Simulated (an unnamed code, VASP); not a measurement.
**BPO4: VASP beside the unnamed code**

One calculation is typed for both programs; each brings its own data sets and cutoff. How far apart do they land?

Program: the unnamed code. Level of theory: plane waves, with VASP 6.6.1 beside it; single point at LDA. Results are calculated unless marked as measured.

## Step 1: The starting structure

It takes space group P3_121 (No. 152, trigonal). The conventional cell has a = 4.461 Å, b = 4.461 Å, c = 9.900 Å, α = 90.00°, β = 90.00°, γ = 120.00°. P has 4 O at 1.51 to 1.53 Å nearest. Nearest to O lie 1 B at 1.45 Å and 1 P at 1.53 Å. Nearest to O lie 1 B at 1.47 Å and 1 P at 1.51 Å. Nearest to B lie 4 O at 1.45 to 1.47 Å. Farther neighbours and most contacts between anions are not listed.

## Step 2: VASP: single point, LDA

With cell and atoms fixed, the geometry can't cause a difference; cores, projectors, grids and the points listed under the comparison can.

Lines of VASP's logs that name or quote its potential files are left out.

File INCAR:

```
SYSTEM = BPO4
PREC = Accurate
ENCUT = 520
EDIFF = 1E-07
NELM = 100
ISMEAR = 0
SIGMA = 0.01
LREAL = .FALSE.
ALGO = Normal
GGA = CA
NBANDS = 66
LORBIT = 11
LWAVE = .FALSE.
LCHARG = .FALSE.
KPAR = 4
NCORE = 2
```

File POSCAR:

```
BPO4
1.0
    4.4605000000      0.0000000000      0.0000000000
   -2.2302500000      3.8629063136      0.0000000000
    0.0000000000      0.0000000000      9.9000000000
P O B
3 12 3
Direct
    0.5361000000      0.5361000000      0.5000000000
    0.0000000000      0.4639000000      0.1666666667
    0.4639000000      0.0000000000      0.8333333333
    0.5931000000      0.8646000000      0.9484333333
    0.1354000000      0.7285000000      0.2817666667
    0.2715000000      0.4069000000      0.6151000000
    0.8646000000      0.5931000000      0.0515666667
    0.7285000000      0.1354000000      0.7182333333
    0.4069000000      0.2715000000      0.3849000000
    0.5948000000      0.8768000000      0.4439433333
    0.1232000000      0.7180000000      0.7772766667
    0.2820000000      0.4052000000      0.1106100000
    0.8768000000      0.5948000000      0.5560566667
    0.7180000000      0.1232000000      0.2227233333
    0.4052000000      0.2820000000      0.8893900000
    0.5362000000      0.5362000000      0.0000000000
    0.0000000000      0.4638000000      0.6666666667
    0.4638000000      0.0000000000      0.3333333333
```

File KPOINTS:

```
Automatic mesh
0
Gamma
5 5 2
0 0 0
```

The projector-augmented-wave data sets are P, O and B (PBE family, release 64).

Launch:

```bash
$ mpirun -np 8 vasp_std
```

Numbers of over 12 decimals in the logs are rounded to 6 here.

Output:

```text
[banner, memory and clock lines left out]
running    8 mpi-ranks, on    1 nodes
 distrk:  each k-point on    2 cores,    4 groups
 distr:  one band on    2 cores,    1 groups

 POSCAR found type information on POSCAR P O B
 POSCAR found :  3 types and      18 ions
|                                                                             |
|               ----> ADVICE to this user running VASP <----                  |
|                                                                             |
|     You have a (more or less) 'large supercell' and for larger cells it     |
|     might be more efficient to use real-space projection operators.         |
|     Therefore, try LREAL= Auto in the INCAR file.                           |
|     Mind: For very accurate calculation, you might also keep the            |
|     reciprocal projection scheme (i.e. LREAL=.FALSE.).                      |
|                                                                             |

|                                                                             |
|               ----> ADVICE to this user running VASP <----                  |
|                                                                             |
|     You enforced a specific xc type in the INCAR file but a different       |
|     [... a line on the potential file left out ...]
|     I HOPE YOU KNOW WHAT YOU ARE DOING!                                     |
|                                                                             |

 LDA part: xc-table for (Slater(with rela. corr.)+CA(PZ))
 , standard interpolation
 POSCAR, INCAR and KPOINTS ok, starting setup
 FFT: planning ... GRIDC
 FFT: planning ... GRID_SOFT
 FFT: planning ... GRID
 WAVECAR not read
 entering main loop
       N       E                     dE             d eps       ncg     rms          rms(c)
DAV:   1     0.547079203822E+03    0.54708E+03   -0.53444E+04  1328   0.141E+03
DAV:   2    -0.131294933269E+03   -0.67837E+03   -0.65792E+03  1600   0.333E+02
DAV:   3    -0.164913969634E+03   -0.33619E+02   -0.33398E+02  1656   0.756E+01
DAV:   4    -0.165326343741E+03   -0.41237E+00   -0.41137E+00  1624   0.912E+00
DAV:   5    -0.165333169495E+03   -0.68258E-02   -0.68208E-02  1600   0.112E+00    0.386E+01
DAV:   6    -0.151739940248E+03    0.13593E+02   -0.44964E+01  1574   0.269E+01    0.191E+01
DAV:   7    -0.151539370749E+03    0.20057E+00   -0.22066E+00  1568   0.545E+00    0.494E+00
DAV:   8    -0.151450909895E+03    0.88461E-01   -0.10427E-01  1632   0.150E+00    0.190E+00
DAV:   9    -0.151433982697E+03    0.16927E-01   -0.25687E-02  1632   0.717E-01    0.216E-01
DAV:  10    -0.151434030898E+03   -0.48201E-04   -0.80327E-04  1592   0.118E-01    0.108E-01
DAV:  11    -0.151434068837E+03   -0.37939E-04   -0.95414E-05  1616   0.480E-02    0.169E-02
DAV:  12    -0.151434069332E+03   -0.49537E-06   -0.78207E-06  1600   0.132E-02    0.813E-03
DAV:  13    -0.151434070072E+03   -0.73962E-06   -0.12122E-06  1592   0.517E-03    0.151E-03
DAV:  14    -0.151434070046E+03    0.26148E-07   -0.89053E-08  1024   0.238E-03
   1 F= -.15143407E+03 E0= -.15143407E+03  d E =-.970103E-18
```

From OUTCAR (step 2):

```text
ion  position               nearest neighbor table
   1  0.536  0.536  0.500-  13 1.51  10 1.51   6 1.53   9 1.53
   2  0.000  0.464  0.167-  14 1.51  12 1.51   7 1.53   5 1.53
   3  0.464  0.000  0.833-  11 1.51  15 1.51   8 1.53   4 1.53
   4  0.593  0.865  0.948-  16 1.45   3 1.53
   5  0.135  0.728  0.282-  18 1.45   2 1.53
   6  0.272  0.407  0.615-  17 1.45   1 1.53
   7  0.865  0.593  0.052-  16 1.45   2 1.53
   8  0.728  0.135  0.718-  17 1.45   3 1.53
   9  0.407  0.272  0.385-  18 1.45   1 1.53
  10  0.595  0.877  0.444-  18 1.47   1 1.51
  11  0.123  0.718  0.777-  17 1.47   3 1.51
  12  0.282  0.405  0.111-  16 1.47   2 1.51
  13  0.877  0.595  0.556-  17 1.47   1 1.51
  14  0.718  0.123  0.223-  18 1.47   2 1.51
  15  0.405  0.282  0.889-  16 1.47   3 1.51
  16  0.536  0.536  0.000-   7 1.45   4 1.45  12 1.47  15 1.47
  17  0.000  0.464  0.667-   8 1.45   6 1.45  13 1.47  11 1.47
  18  0.464  0.000  0.333-   5 1.45   9 1.45  14 1.47  10 1.47

  LATTYP: Found a hexagonal cell.
 ALAT       =     4.4605000000
 C/A-ratio  =     2.2194821208

 Subroutine GETGRP returns: Found  6 space group operations
 (whereof  2 operations were pure point group operations)

The static configuration has the point symmetry C_2 .
 The point group associated with its full space group is D_3 .

 Found     10 irreducible k-points:

   k-points           NKPTS =     10   k-points in BZ     NKDIM =     10   number of bands    NBANDS=     66

   dimension x,y,z NGX =    36 NGY =   36 NGZ =   80
   dimension x,y,z NGXF=    72 NGYF=   72 NGZF=  160

   ENCUT  =  520.0 eV  38.22 Ry    6.18 a.u.   8.29  8.29 18.41*2*pi/ulx,y,z

   NELECT =      96.0000    total number of electrons

 k-points in reciprocal lattice and weights: Automatic mesh
   0.00000000  0.00000000  0.00000000       0.020
   0.20000000 -0.00000000  0.00000000       0.120
   0.40000000  0.00000000  0.00000000       0.120
   0.20000000  0.20000000  0.00000000       0.120
   0.40000000  0.20000000  0.00000000       0.120
   0.00000000  0.00000000  0.50000000       0.020
   0.20000000 -0.00000000  0.50000000       0.120
   0.40000000  0.00000000  0.50000000       0.120
   0.20000000  0.20000000  0.50000000       0.120
   0.40000000  0.20000000  0.50000000       0.120

 average (electrostatic) potential at core
       1 -86.7895       2 -86.7895       3 -86.7895       4 -71.8259       5 -71.8259
       6 -71.8259       7 -71.8259       8 -71.8259       9 -71.8259      10 -71.8239
      11 -71.8239      12 -71.8239      13 -71.8239      14 -71.8239      15 -71.8239
      16 -30.0286      17 -30.0286      18 -30.0286

 E-fermi :   1.9420

 k-point     1 :       0.0000    0.0000    0.0000
  band No.  band energies     occupation
    ...
     44       1.3966      2.00000
     45       1.3966      2.00000
     46       1.5052      2.00000
     47       1.5052      2.00000
     48       1.7785      2.00000
     49       9.1398      0.00000
     50       9.8108      0.00000
     51      10.2826      0.00000
     52      10.2826      0.00000
     53      10.9821      0.00000
    ...

 k-point     2 :       0.2000   -0.0000    0.0000
  band No.  band energies     occupation
    ...
     44       1.2620      2.00000
     45       1.2692      2.00000
     46       1.5670      2.00000
     47       1.6384      2.00000
     48       1.7342      2.00000
     49       9.7279      0.00000
     50      10.0953      0.00000
     51      10.4057      0.00000
     52      10.4462      0.00000
     53      10.8471      0.00000
    ...

 k-point     3 :       0.4000    0.0000    0.0000
  band No.  band energies     occupation
    ...
     44       1.0238      2.00000
     45       1.1939      2.00000
     46       1.5582      2.00000
     47       1.7674      2.00000
     48       1.7936      2.00000
     49      10.5338      0.00000
     50      10.5690      0.00000
     51      10.7729      0.00000
     52      10.8746      0.00000
     53      11.0451      0.00000
    ...

  Total        0.7621825      0.7621825     -0.8670628      0.0000000      0.0000000      0.0000000
  in kB        7.1587409      7.1587409     -8.1438211      0.0000000      0.0000000      0.0000000
  external PRESSURE =       2.0578869 kB  Pullay stress =       0.0000000 kB

  energy-cutoff  :      520.00
  volume of cell :      170.58
      direct lattice vectors                 reciprocal lattice vectors
     4.460500000  0.000000000  0.000000000     0.224190113  0.129436222  0.000000000
    -2.230250000  3.862906314  0.000000000     0.000000000  0.258872444  0.000000000
     0.000000000  0.000000000  9.900000000     0.000000000  0.000000000  0.101010101

 POSITION                                       TOTAL-FORCE (eV/Angst)
 -----------------------------------------------------------------------------------
      1.19564      2.07090      4.95000        -0.202734     -0.351146     -0.000000
     -1.03461      1.79200      1.65000        -0.202734      0.351146     -0.000000
      2.06923      0.00000      8.25000         0.405469     -0.000000     -0.000000
      0.71725      3.33987      9.38949         0.094300     -0.043812      0.099398
     -1.02079      2.81413      2.78949        -0.009208      0.103572      0.099398
      0.30354      1.57182      6.08949        -0.085092     -0.059760      0.099398
      2.53379      2.29109      0.51051        -0.085092      0.059760     -0.099398
      2.94750      0.52304      7.11051         0.094300      0.043812     -0.099398
      1.20946      1.04878      3.81051        -0.009208     -0.103572     -0.099398
      0.69762      3.38700      4.39504        -0.356101      0.574870     -0.459161
     -1.05179      2.77357      7.69504        -0.319802     -0.595828     -0.459161
      0.35416      1.56525      1.09504         0.675903      0.020958     -0.459161
      2.58441      2.29766      5.50496         0.675903     -0.020958      0.459161
      2.92787      0.47591      2.20496        -0.356101     -0.574870      0.459161
      1.17846      1.08934      8.80496        -0.319802      0.595828      0.459161
      1.19586      2.07129      0.00000        -0.106182     -0.183912     -0.000000
     -1.03439      1.79162      6.60000        -0.106182      0.183912     -0.000000
      2.06878      0.00000      3.30000         0.212363     -0.000000     -0.000000
 -----------------------------------------------------------------------------------
    total drift:                               -0.000003     -0.000005      0.000000

  FREE ENERGIE OF THE ION-ELECTRON SYSTEM (eV)
  ---------------------------------------------------
  free  energy   TOTEN  =      -151.4340700455 eV

  energy  without entropy=     -151.4340700455  energy(sigma->0) =     -151.43407005

 total charge
# of ion       s       p       d       tot
------------------------------------------
    1        0.897   1.537   0.000   2.434
    2        0.897   1.537   0.000   2.434
    3        0.897   1.537   0.000   2.434
    4        1.541   3.701   0.000   5.242
    5        1.541   3.701   0.000   5.242
    6        1.541   3.701   0.000   5.242
    7        1.541   3.701   0.000   5.242
    8        1.541   3.701   0.000   5.242
    9        1.541   3.701   0.000   5.242
   10        1.542   3.703   0.000   5.246
   11        1.542   3.703   0.000   5.246
   12        1.542   3.703   0.000   5.246
   13        1.542   3.703   0.000   5.246
   14        1.542   3.703   0.000   5.246
   15        1.542   3.703   0.000   5.246
   16        0.638   1.323   0.000   1.960
   17        0.638   1.323   0.000   1.960
   18        0.638   1.323   0.000   1.960
--------------------------------------------------
tot         23.105  53.004   0.000  76.110

[... 3 further parts left out ...]
```

The gap is read on the k-mesh alone, so it is an upper bound where the band edges lie off the mesh. The PAW data sets were made with PBE, though LDA sets exist; this is a small mismatch.

(Part 1 of 2 ends here.)

[Lines on the potential files, build, host, timing and source positions are cut from VASP's logs without a mark.]

[Logs are printed without paths, hosts, clocks, repeated set-up lines and the standing remarks that a program may print on its own settings, such as how far it seeks lower states.]

[Hosts, paths, dates, database ids (printed as entryN), source tags and the programs' standing remarks are cut or masked in the printed files.]
